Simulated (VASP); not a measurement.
# NaCl (Pm-3m) in VASP: vibrations by perturbation theory with LDA

Aim: the vibrations by perturbation theory of NaCl with LDA.

Everything below comes from runs of VASP 6.6.1. Logs are shortened: lines on timing, memory, paths and dates and some standing lists are left out, and cuts for length are marked.

**1. The cell of the first run**

It takes space group Pm-3m (No. 221, cubic). Conventional cell: a = 3.369 Å, b = 3.369 Å, c = 3.369 Å, α = 90.00°, β = 90.00°, γ = 90.00°. Within 3.8 Å of Na (site symmetry m-3m) lie 8 Cl at 2.92 Å and 6 Na at 3.37 Å. Cl (site symmetry m-3m) has 8 Na at 2.92 Å and 6 Cl at 3.37 Å within 3.8 Å.

**2. Vibrations by perturbation theory, LDA**

Input file INCAR:

```
ALGO     = Normal         # electronic algorithm
EDIFF    = 1E-8           # SCF threshold, eV
ENCUT    = 520            # plane-wave cutoff, eV
IBRION   = 8              # ionic algorithm
ISIF     = 2              # what is computed and relaxed
ISMEAR   = 0              # smearing method
LASPH    = T              # aspherical terms in the spheres
LCHARG   = F              # write CHGCAR
LEPSILON = T              # dielectric tensor by DFPT
LREAL    = F              # projectors in reciprocal space
LWAVE    = F              # write WAVECAR
NBANDS   = 14             # bands
NELM     = 60             # most SCF steps
NSW      = 1              # ionic steps
PREC     = Accurate       # precision mode
SIGMA    = 0.01           # smearing width, eV
```

Input file KPOINTS:

```
k-points
0
Gamma
  8 8 8
```

Input file POSCAR:

```
NaCl
1.0
    3.3686314484      0.0000000000      0.0000000000
    0.0000000000      3.3686314484      0.0000000000
    0.0000000000      0.0000000000      3.3686314484
Na Cl
1 1
Direct
    0.0000000000      0.0000000000      0.0000000000
    0.5000000000      0.5000000000      0.5000000000
```

Potentials or basis: VASP PAW LDA potentials, release 64 (Na_pv, Cl).

On the command line:

```console
> cat potpaw_LDA.64/Na_pv/POTCAR potpaw_LDA.64/Cl/POTCAR > POTCAR
> mpirun -np 1 vasp_std > vasp.out
```

OUTCAR:

```text
EDIFF = 1E-8
   ENCUT = 520
   IBRION = 8
   ISIF = 2
   ISMEAR = 0
   LASPH = T
   LEPSILON = T
   LREAL = F
   NELM = 60
   NSW = 1
   PREC = Accurate

 ion  position               nearest neighbor table
   1  0.000  0.000  0.000-
   2  0.500  0.500  0.500-

  LATTYP: Found a simple cubic cell.
 ALAT       =     3.3686314484

  Lattice vectors:

 A1 = (   3.3686314484,   0.0000000000,   0.0000000000)
 A2 = (   0.0000000000,   3.3686314484,   0.0000000000)
 A3 = (   0.0000000000,   0.0000000000,   3.3686314484)

Analysis of symmetry for initial positions (statically):
=====================================================================
 Subroutine PRICEL returns:
 Original cell was already a primitive cell.

 Routine SETGRP: Setting up the symmetry group for a
 simple cubic supercell.

 Subroutine GETGRP returns: Found 48 space group operations
[... 9 lines left out ...]

 Routine SETGRP: Setting up the symmetry group for a
 simple cubic supercell.

 Subroutine GETGRP returns: Found 48 space group operations
[... 11 lines left out ...]
                                     Primitive cell

  volume of cell :      38.2261

  direct lattice vectors                    reciprocal lattice vectors
     3.368631448  0.000000000  0.000000000     0.296856458  0.000000000  0.000000000
     0.000000000  3.368631448  0.000000000     0.000000000  0.296856458  0.000000000
     0.000000000  0.000000000  3.368631448     0.000000000  0.000000000  0.296856458

  length of vectors
     3.368631448  3.368631448  3.368631448     0.296856458  0.296856458  0.296856458

  position of ions in fractional coordinates (direct lattice)
     0.000000000  0.000000000  0.000000000
     0.500000000  0.500000000  0.500000000

  ion indices of the primitive-cell ions
   primitive index   ion index
                 1           1
                 2           2
[... 614 lines left out ...]

 INTERNAL STRAIN TENSOR  FOR ION    2  DIRECTION 1   (eV/Angst):
 -----------------------------------------------------------------------------
     0.00254  0.00000  0.00000
     0.00000  0.00654  0.00000
     0.00000  0.00000  0.00654

 MACROSCOPIC STATIC DIELECTRIC TENSOR (including local field effects in DFT)
 ------------------------------------------------------
           2.887550    -0.000000     0.000000
           0.000000     2.887550     0.000000
           0.000000     0.000000     2.887550
 ------------------------------------------------------

 PIEZOELECTRIC TENSOR (including local field effects)  for field in x, y, z        (e  Angst)
          XX          YY          ZZ          XY          YZ          ZX
  --------------------------------------------------------------------------------
  x     0.00000     0.00000     0.00000     0.00000     0.00000     0.00000
  y     0.00000     0.00000     0.00000     0.00000     0.00000     0.00000
  z     0.00000     0.00000     0.00000     0.00000     0.00000     0.00000

 PIEZOELECTRIC TENSOR (including local field effects)  for field in x, y, z        (C/m^2)
          XX          YY          ZZ          XY          YZ          ZX
  --------------------------------------------------------------------------------
  x     0.00000     0.00000     0.00000     0.00000     0.00000     0.00000
  y     0.00000     0.00000     0.00000     0.00000     0.00000     0.00000
  z     0.00000     0.00000     0.00000     0.00000     0.00000     0.00000

 BORN EFFECTIVE CHARGES (including local field effects) (in |e|, cummulative output)
 ---------------------------------------------------------------------------------
 ion    1
    1     1.16706     0.00000    -0.00000
    2     0.00000     1.16706     0.00000
    3    -0.00000    -0.00000     1.16706
 ion    2
    1    -1.16706    -0.00000     0.00000
    2    -0.00000    -1.16706     0.00000
    3     0.00000     0.00000    -1.16706

 INTERNAL STRAIN TENSOR FOR ION    2 for displacements in x,y,z  (eV/Angst):
          X           Y           Z          XY          YZ          ZX
  --------------------------------------------------------------------------------
  x     0.00000     0.00000     0.00000     0.00000     0.00000     0.00000
  y     0.00000     0.00000     0.00000     0.00000     0.00000     0.00000
  z     0.00000     0.00000     0.00000     0.00000     0.00000     0.00000

 SECOND DERIVATIVES (NOT SYMMETRIZED)
 ------------------------------------
               1X          1Y          1Z          2X          2Y          2Z
  1X    -0.694024    0.000000   -0.000000    0.694024   -0.000000    0.000000
  1Y     0.000000   -0.694024    0.000000   -0.000000    0.694024   -0.000000
  1Z    -0.000000   -0.000000   -0.694024    0.000000    0.000000    0.694024
  2X     0.687956    0.000000   -0.000000   -0.687956   -0.000000    0.000000
  2Y    -0.000000    0.687956   -0.000000    0.000000   -0.687956    0.000000
  2Z    -0.000000   -0.000000    0.687956    0.000000    0.000000   -0.687956

 Eigenvectors and eigenvalues of the dynamical matrix
 ----------------------------------------------------

   1 f  =    3.481458 THz    21.874647 2PiTHz  116.128947 cm-1    14.398148 meV
             X         Y         Z           dx          dy          dz
      0.000000  0.000000  0.000000    -0.551687   -0.551687   -0.000000
      1.684316  1.684316  1.684316     0.442313    0.442313   -0.000000
[... 21 lines left out ...]
   6 f/i=    0.007461 THz     0.046876 2PiTHz    0.248857 cm-1     0.030854 meV
             X         Y         Z           dx          dy          dz
      0.000000  0.000000  0.000000     0.432014   -0.441760    0.097436
      1.684316  1.684316  1.684316     0.538841   -0.550998    0.121530

--------------------------------------------------------------------------------------------------------

 MACROSCOPIC STATIC DIELECTRIC TENSOR IONIC CONTRIBUTION
 ------------------------------------------------------
           9.330808     0.000000    -0.000000
           0.000000     9.330808     0.000000
          -0.000000     0.000000     9.330808
 ------------------------------------------------------

 ELASTIC MODULI CONTR FROM IONIC RELAXATION (kBar)
 Direction    XX          YY          ZZ          XY          YZ          ZX
 --------------------------------------------------------------------------------
 XX           0.0000      0.0000      0.0000      0.0000      0.0000      0.0000
 YY           0.0000      0.0000      0.0000      0.0000      0.0000      0.0000
 ZZ           0.0000      0.0000      0.0000      0.0000      0.0000      0.0000
 XY           0.0000      0.0000      0.0000      0.0000      0.0000      0.0000
 YZ           0.0000      0.0000      0.0000      0.0000      0.0000      0.0000
 ZX           0.0000      0.0000      0.0000      0.0000      0.0000      0.0000
 --------------------------------------------------------------------------------

 PIEZOELECTRIC TENSOR IONIC CONTR  for field in x, y, z        (C/m^2)
          XX          YY          ZZ          XY          YZ          ZX
  --------------------------------------------------------------------------------
  x     0.00000     0.00000     0.00000     0.00000     0.00000     0.00000
  y     0.00000     0.00000     0.00000     0.00000     0.00000     0.00000
  z     0.00000     0.00000     0.00000     0.00000     0.00000     0.00000
```

It took 2.4 min on 1 thread of Intel Xeon 6975P-C (Granite Rapids), shared host; peak memory 0.22 GiB.

Results:

```
Electronic dielectric tensor (diagonal)                 : 2.89
Born charges (mean of the diagonal)                     : Na +1.17; Cl -1.17 e
Highest phonon frequency at Γ, LO-TO splitting left out : 116 cm⁻¹
```

Phonon frequencies in cm⁻¹ (negative: imaginary):
```csv
q point,frequencies
"(0.000, 0.000, 0.000)",0 0 0 116 116 116
```

Electronic dielectric tensor:
```
2.89 0.00 0.00
0.00 2.89 0.00
0.00 0.00 2.89
```

Born effective charge tensors (e):
atom 1, Na
```
1.17 0.00 0.00
0.00 1.17 0.00
0.00 0.00 1.17
```
atom 2, Cl
```
-1.17  0.00  0.00
 0.00 -1.17  0.00
 0.00  0.00 -1.17
```
